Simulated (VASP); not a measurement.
# BiTeBr (P3m1) in VASP: single point with PBEsol

Aim: the single point of BiTeBr with PBEsol.

Program: VASP 6.6.1. These are calculated values, not measurements. Logs are shortened: lines on timing, memory, paths and dates and some standing lists are left out, and cuts for length are marked.

## 1. The cell of the first run

Symmetry: P3m1, No. 156, trigonal system. Conventional cell: a = 4.262 Å, b = 4.262 Å, c = 6.566 Å, α = 90.00°, β = 90.00°, γ = 120.00°. Bi (site symmetry 3m) has 3 Te at 3.01 Å and 3 Br at 3.08 Å within 4.0 Å. Within 4.0 Å of Te (site symmetry 3m) lie 3 Bi at 3.01 Å and 3 Br at 3.86 Å. Br (site symmetry 3m) has 3 Bi at 3.08 Å and 3 Te at 3.86 Å within 4.1 Å.

## 2. Single point, PBEsol

Input file INCAR:

```
PREC     = Accurate       # precision mode
ENCUT    = 520            # plane-wave cutoff, eV
EDIFF    = 1E-7           # SCF threshold, eV
ISMEAR   = 0              # smearing method
SIGMA    = 0.01           # smearing width, eV
LREAL    = False          # projectors in reciprocal space
LASPH    = True           # aspherical terms in the spheres
NELM     = 100            # most SCF steps
ALGO     = Normal         # electronic algorithm
ISIF     = 2              # what is computed and relaxed
LWAVE    = False          # write WAVECAR
LCHARG   = True           # write CHGCAR
GGA      = PS             # functional
LELF     = True           # ELF
LVHAR    = True         
NBANDS   = 21             # bands
```

Input file KPOINTS:

```
regular mesh
0
Gamma
  9 9 4
```

Input file POSCAR:

```
BiTeBr
1.0
    4.2616777615      0.0000000000      0.0000000000
   -2.1308388807      3.6907212042      0.0000000000
    0.0000000000      0.0000000000      6.5658440605
Bi Te Br
1 1 1
Direct
    0.0000000000      0.0000000000      0.0055812778
    0.3333333333      0.6666666667      0.2706869336
    0.6666666667      0.3333333333      0.7237317886
```

Potentials or basis: VASP PAW PBE potentials, release 64 (Bi_d, Te, Br).

The run is started by

```console
cat potpaw_PBE.64/Bi_d/POTCAR potpaw_PBE.64/Te/POTCAR potpaw_PBE.64/Br/POTCAR > POTCAR
mpirun -np 1 vasp_std > vasp.out
```

OUTCAR:

```text
PREC = Accurate
   ENCUT = 520
   EDIFF = 1E-7
   ISMEAR = 0
   LREAL = False
   LASPH = True
   NELM = 100
   ISIF = 2
   GGA = PS

 ion  position               nearest neighbor table
   1  0.000  0.000  0.006-   2 3.01   2 3.01   2 3.01   3 3.08   3 3.08   3 3.08
   2  0.333  0.667  0.271-   1 3.01   1 3.01   1 3.01
   3  0.667  0.333  0.724-   1 3.08   1 3.08   1 3.08

  LATTYP: Found a hexagonal cell.
 ALAT       =     4.2616777615
 C/A-ratio  =     1.5406711694

  Lattice vectors:

 A1 = (   4.2616777615,   0.0000000000,   0.0000000000)
 A2 = (  -2.1308388807,   3.6907212042,   0.0000000000)
 A3 = (   0.0000000000,   0.0000000000,   6.5658440605)

Analysis of symmetry for initial positions (statically):
=====================================================================
 Subroutine PRICEL returns:
 Original cell was already a primitive cell.

 Routine SETGRP: Setting up the symmetry group for a
 hexagonal supercell.

 Subroutine GETGRP returns: Found  6 space group operations
 (whereof  6 operations were pure point group operations)
 out of a pool of 24 trial point group operations.

The static configuration has the point symmetry C_3v.

Analysis of symmetry for dynamics (positions and initial velocities):
=====================================================================
 Subroutine PRICEL returns:
 Original cell was already a primitive cell.

 Routine SETGRP: Setting up the symmetry group for a
 hexagonal supercell.

 Subroutine GETGRP returns: Found  6 space group operations
 (whereof  6 operations were pure point group operations)
 out of a pool of 24 trial point group operations.

The dynamic configuration has the point symmetry C_3v.

 Subroutine INISYM returns: Found  6 space group operations
 (whereof  6 operations are pure point group operations),
 and found     1 'primitive' translations

----------------------------------------------------------------------------------------

                                     Primitive cell

  volume of cell :     103.2720

  direct lattice vectors                    reciprocal lattice vectors
     4.261677761  0.000000000  0.000000000     0.234649370  0.135474877  0.000000000
    -2.130838881  3.690721204  0.000000000     0.000000000  0.270949753  0.000000000
     0.000000000  0.000000000  6.565844060     0.000000000  0.000000000  0.152303343

  length of vectors
     4.261677761  4.261677761  6.565844060     0.270949753  0.270949753  0.152303343

  position of ions in fractional coordinates (direct lattice)
     0.000000000  0.000000000  0.005581278
     0.333333333  0.666666667  0.270686934
     0.666666667  0.333333333  0.723731789

  ion indices of the primitive-cell ions
   primitive index   ion index
                 1           1
                 2           2
                 3           3

----------------------------------------------------------------------------------------

 KPOINTS: regular mesh

Automatic generation of k-mesh.
 Grid dimensions read from file:
 generate k-points for:    9    9    4

 Generating k-lattice:

  Cartesian coordinates                     Fractional coordinates (reciprocal lattice)
     0.026072152  0.015052764  0.000000000     0.111111111  0.000000000  0.000000000
     0.000000000  0.030105528  0.000000000     0.000000000  0.111111111  0.000000000
     0.000000000  0.000000000  0.038075836     0.000000000  0.000000000  0.250000000

  Length of vectors
     0.030105528  0.030105528  0.038075836

  Shift w.r.t. Gamma in fractional coordinates (k-lattice)
     0.000000000  0.000000000  0.000000000

 Subroutine IBZKPT returns following result:
 ===========================================

 Found     43 irreducible k-points:

 Following reciprocal coordinates:
            Coordinates               Weight
  0.000000  0.000000  0.000000      1.000000
  0.111111 -0.000000  0.000000      6.000000
  0.222222 -0.000000  0.000000      6.000000
  0.333333 -0.000000  0.000000      6.000000
  0.444444 -0.000000  0.000000      6.000000
  0.111111  0.111111  0.000000      6.000000
[... 16 lines left out ...]
  0.222222  0.111111  0.250000     12.000000
 -0.111111  0.333333  0.250000     12.000000
 [... further k-points ...]
   k-points           NKPTS =     43   k-points in BZ     NKDIM =     43   number of bands    NBANDS=     21
   number of dos      NEDOS =    301   number of ions     NIONS =      3
   total plane-waves  NPLWV =  51200
   dimension x,y,z NGX =    32 NGY =   32 NGZ =   50
   dimension x,y,z NGXF=    64 NGYF=   64 NGZF=  100
   ions per type =               1   1   1
   NGX,Y,Z   is equivalent  to a cutoff of  12.48, 12.48, 12.66 a.u.
   NGXF,Y,Z  is equivalent  to a cutoff of  24.97, 24.97, 25.32 a.u.
 SYSTEM =  unknown system
   PREC   = accura    normal or accurate (medium, high low for compatibility)
   ISTART =      0    job   : 0-new  1-cont  2-samecut
   ICHARG =      2    charge: 1-file 2-atom 10-const
   ISPIN  =      1    spin polarized calculation?
   LNONCOLLINEAR =      F non collinear calculations
   LSORBIT =      F    spin-orbit coupling
   LASPH  =      T    aspherical Exc in radial PAW
   ENCUT  =  520.0 eV  38.22 Ry    6.18 a.u.   7.92  7.92 12.21*2*pi/ulx,y,z
   NELM   =    100;   NELMIN=  2; NELMDL= -5     # of ELM steps
   EDIFF  = 0.1E-06   stopping-criterion for ELM
   LREAL  =      F    real-space projection
   EDIFFG = 0.1E-05   stopping-criterion for IOM
   NSW    =      0    number of steps for IOM
   IBRION =     -1    ionic relax: 0-MD 1-quasi-New 2-CG
   NFREE  =      0    steps in history (QN), initial steepest desc. (CG)
   ISIF   =      2    stress and relaxation
   ISYM   =      2    0-nonsym 1-usesym 2-fastsym
   POTIM  = 0.5000    time-step for ionic-motion
   TEBEG  =    0.0;   TEEND  =   0.0 temperature during run
   PSTRESS=    0.0 pullay stress
   NELECT =      28.0000    total number of electrons
   NUPDOWN=      -1.0000    fix difference up-down
   EMIN   =  10.00;   EMAX   =-10.00  energy-range for DOS
   EFERMI =   0.00;   METHOD = LEGACY
   ISMEAR =     0;   SIGMA  =   0.01  broadening in eV -4-tet -1-fermi 0-gaus
   EFERMI_NEDOS =   21; number of points for ismear=-14 and -15
   IALGO  =     38    algorithm
   IMIX   =      4    mixing-type and parameters
     AMIX     =   0.40;   BMIX     =  1.00
     AMIX_MAG =   1.60;   BMIX_MAG =  1.00
  volume/ion in A,a.u.               =      34.42       232.30
  Fermi-wavevector in a.u.,A,eV,Ry     =   1.059579  2.002314 15.275367  1.122708
  Thomas-Fermi vector in A             =   2.194930
   LORBIT       =      0    0 simple, 1 ext, 2 COOP (PROOUT), +10 PAW based schemes
   GGA     = PS    functional components
   LHFCALC =     F    Hartree Fock is set to
   AEXX    =    0.0000 exact exchange contribution
   IVDW    =     0    specifies the selected vdW correction
   LEPSILON=     F    determine dielectric tensor
   LRPA    =     F    only Hartree local field effects (RPA)
 non-spin polarized calculation
 Gauss-broadening in eV      SIGMA  =   0.01
  energy-cutoff  :      520.00
  volume of cell :      103.27
 maximum number of plane-waves:      2811
   NGX = 15   NGY = 15   NGZ = 25

 number of electron      27.9999993 magnetization

 Free energy of the ion-electron system (eV)
  ---------------------------------------------------
  ext. energy  EPLUGINS =         0.00000000
  ---------------------------------------------------
  free energy    TOTEN  =       -11.08833649 eV

  energy without entropy =      -11.08833649  energy(sigma->0) =      -11.08833649

 E-fermi :   3.7463     XC(G=0):  -8.9445

 val. band max:        3.6353554892   @ k =   0.0000   0.0000   0.5000
 cond. band min:       4.7421737744   @ k =   0.0000   0.0000   0.5000
 fundamental gap:      1.1068182851
 Fermi energy:         3.7462702844

 k-point     1 :       0.0000    0.0000    0.0000
  band No.  band energies     occupation
      1     -18.9422      2.00000
      2     -18.9422      2.00000
      3     -18.9322      2.00000
      4     -18.9261      2.00000
      5     -18.9261      2.00000
      6     -11.0000      2.00000
[... 13 lines left out ...]
     20      11.2089      0.00000
     21      11.3854      0.00000

 k-point     2 :       0.1111   -0.0000    0.0000
  band No.  band energies     occupation
      1     -18.9434      2.00000
      2     -18.9402      2.00000
      3     -18.9309      2.00000
      4     -18.9272      2.00000
      5     -18.9260      2.00000
      6     -10.9547      2.00000
[... 13 lines left out ...]
     20      10.7977      0.00000
     21      11.3676      0.00000

 k-point     3 :       0.2222   -0.0000    0.0000
  band No.  band energies     occupation
      1     -18.9474      2.00000
      2     -18.9360      2.00000
      3     -18.9306      2.00000
      4     -18.9265      2.00000
      5     -18.9252      2.00000
      6     -10.8364      2.00000
[... 13 lines left out ...]
     20      11.5407      0.00000
     21      11.6205      0.00000

 k-point     4 :       0.3333   -0.0000    0.0000
  band No.  band energies     occupation
      1     -18.9526      2.00000
      2     -18.9334      2.00000
      3     -18.9331      2.00000
      4     -18.9221      2.00000
      5     -18.9220      2.00000
      6     -10.6949      2.00000
[... 13 lines left out ...]
     20      12.1109      0.00000
     21      12.4556      0.00000

 k-point     5 :       0.4444   -0.0000    0.0000
  band No.  band energies     occupation
      1     -18.9562      2.00000
      2     -18.9346      2.00000
      3     -18.9330      2.00000
      4     -18.9191      2.00000
      5     -18.9186      2.00000
      6     -10.5983      2.00000
[... 13 lines left out ...]
     20      12.7603      0.00000
     21      13.5475      0.00000

 k-point     6 :       0.1111    0.1111    0.0000
  band No.  band energies     occupation
      1     -18.9454      2.00000
      2     -18.9379      2.00000
      3     -18.9291      2.00000
      4     -18.9286      2.00000
      5     -18.9253      2.00000
      6     -10.8728      2.00000
[... 13 lines left out ...]
     20      11.3749      0.00000
     21      11.5949      0.00000

 k-point     7 :       0.2222    0.1111    0.0000
  band No.  band energies     occupation
      1     -18.9492      2.00000
      2     -18.9356      2.00000
      3     -18.9311      2.00000
      4     -18.9264      2.00000
      5     -18.9218      2.00000
      6     -10.7424      2.00000
[... 13 lines left out ...]
     20      11.9197      0.00000
     21      12.4812      0.00000
[... 291 lines left out ...]
      1     -18.9562      2.00000
      2     -18.9347      2.00000
      3     -18.9330      2.00000
      4     -18.9191      2.00000
      5     -18.9186      2.00000
      6     -10.5946      2.00000
[... 13 lines left out ...]
     20      12.6016      0.00000
     21      13.1717      0.00000

 k-point    21 :       0.0000    0.4444    0.2500
  band No.  band energies     occupation
      1     -18.9562      2.00000
      2     -18.9347      2.00000
      3     -18.9330      2.00000
      4     -18.9191      2.00000
      5     -18.9186      2.00000
      6     -10.5951      2.00000
[... 13 lines left out ...]
     20      12.3656      0.00000
     21      12.5527      0.00000

 k-point    22 :       0.1111    0.1111    0.2500
  band No.  band energies     occupation
      1     -18.9454      2.00000
      2     -18.9379      2.00000
      3     -18.9291      2.00000
      4     -18.9286      2.00000
      5     -18.9253      2.00000
      6     -10.8571      2.00000
[... 13 lines left out ...]
     20      11.0096      0.00000
     21      11.5552      0.00000

 k-point    23 :       0.2222    0.1111    0.2500
  band No.  band energies     occupation
      1     -18.9492      2.00000
      2     -18.9356      2.00000
      3     -18.9311      2.00000
      4     -18.9264      2.00000
      5     -18.9217      2.00000
      6     -10.7321      2.00000
[... 13 lines left out ...]
     20      11.4882      0.00000
     21      12.5087      0.00000

 k-point    24 :      -0.1111    0.3333    0.2500
  band No.  band energies     occupation
      1     -18.9492      2.00000
      2     -18.9356      2.00000
      3     -18.9311      2.00000
      4     -18.9264      2.00000
      5     -18.9217      2.00000
      6     -10.7325      2.00000
[... 13 lines left out ...]
     20      11.2529      0.00000
     21      11.6408      0.00000

 [... further k-points ...]

------------------------ aborting loop because EDIFF is reached ----------------------------------------

  FORCE on cell =-STRESS in cart. coord.  units (eV):
  Direction    XX          YY          ZZ          XY          YZ          ZX
  --------------------------------------------------------------------------------------
  -------------------------------------------------------------------------------------
  Total        0.0280223      0.0280223      0.0527890      0.0000000      0.0000000      0.0000000
  in kB        0.4347425      0.4347425      0.8189762      0.0000000      0.0000000      0.0000000
  external PRESSURE =       0.5628204 kB  Pullay stress =       0.0000000 kB

 VOLUME and BASIS-vectors are now :
 -----------------------------------------------------------------------------
  energy-cutoff  :      520.00
  volume of cell :      103.27
      direct lattice vectors                 reciprocal lattice vectors
     4.261677761  0.000000000  0.000000000     0.234649370  0.135474877  0.000000000
    -2.130838881  3.690721204  0.000000000     0.000000000  0.270949753  0.000000000
     0.000000000  0.000000000  6.565844060     0.000000000  0.000000000  0.152303343

 POSITION                                       TOTAL-FORCE (eV/Angst)
 -----------------------------------------------------------------------------------
      0.00000      0.00000      0.03665        -0.000000      0.000000     -0.012942
     -0.00000      2.46048      1.77729         0.000000     -0.000000      0.026067
      2.13084      1.23024      4.75191        -0.000000      0.000000     -0.013124
 -----------------------------------------------------------------------------------
    total drift:                                0.000000     -0.000000     -0.000146

  FREE ENERGIE OF THE ION-ELECTRON SYSTEM (eV)
  ---------------------------------------------------
  free  energy   TOTEN  =       -11.0883364933 eV

  energy  without entropy=      -11.0883364933  energy(sigma->0) =      -11.08833649
```

Wall time 58 s (1 thread of Intel Xeon Platinum 8259CL at 2.50GHz (Skylake/Cascade Lake), shared host); peak memory 0.28 GiB.

Results:

```
Free energy            : -11.0883 eV
Pressure               : 0.1 GPa
Largest force          : 0.026 eV/Å
Band gap on the k mesh : 1.11 eV, direct
```

Forces in eV/Å, atoms in the order of the input:
```
Bi   0.000  0.000 -0.013
Te   0.000  0.000  0.026
Br   0.000  0.000 -0.013
```

Levels at points of the mesh, in eV from the valence-band top:
| k point | band 10 | band 11 | band 12 | band 13 | band 14 | band 15 | band 16 | band 17 | band 18 | band 19 |
| --- | --- | --- | --- | --- | --- | --- | --- | --- | --- | --- |
| (0.00, 0.00, 0.00) | -1.97 | -1.97 | -0.87 | -0.66 | -0.66 | 1.58 | 2.39 | 2.39 | 6.32 | 7.04 |
| (0.00, 0.00, 0.50) | -2.00 | -2.00 | -0.53 | -0.53 | 0.00 | 1.11 | 2.12 | 2.12 | 5.95 | 7.14 |

Caveat: the PAW data sets were made with another functional, which shifts forces and pressure a little; spin-orbit coupling is left out, which moves the levels of the heavy elements; this functional lacks dispersion, which binds the layers, so the pressure and a relaxed spacing across them are unreliable.
